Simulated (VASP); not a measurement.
HoIn3: equation of state with PBE

Crystal: HoIn3.

```xyz
4
Lattice="4.5732 0.0000 0.0000 0.0000 4.5732 0.0000 0.0000 0.0000 4.5732" Properties=species:S:1:pos:R:3 pbc="T T T"
Ho    0.0000    0.0000    0.0000
In    2.2866    2.2866    0.0000
In    2.2866    0.0000    2.2866
In    0.0000    2.2866    2.2866
```

```
Program                : VASP 6.6.1
Task                   : equation of state
Functional             : PBE
Potentials or basis    : VASP PAW PBE potentials, release 64 (Ho, In_d)
Cutoff                 : 520 eV
k mesh                 : 6 × 6 × 6
Occupations            : fermi-dirac, width 0.05 eV
Spin                   : collinear spin, ferromagnetic start
Starting moments       : [4.0, 0.0, 0.0, 0.0] μB
Further INCAR settings : ALGO = Normal; EDIFF = 1e-07; NBANDS = 42
```

The equilibrium volume is 25.57 Å³/atom (rough: see the caveat). The bulk modulus is 47 GPa (rough).

Energy against volume, from the lowest point:
```csv
volume (Å³/atom),energy (meV/atom)
22.476,69.02
22.955,47.49
23.433,30.50
23.911,17.64
24.389,8.48
24.868,2.73
25.346,0.00
```

All runs of the series together: 17 min on 1 thread of Intel(R) Xeon(R) 6975P-C (Granite Rapids), with other jobs on the host.

Caveat: the magnetic or orbital state may not be the lowest; the minimum lies near or beyond the end of the volumes run; without U or exact exchange the f levels are misplaced, which can shift volumes. The state reached can hang on the start; a lower one may exist.
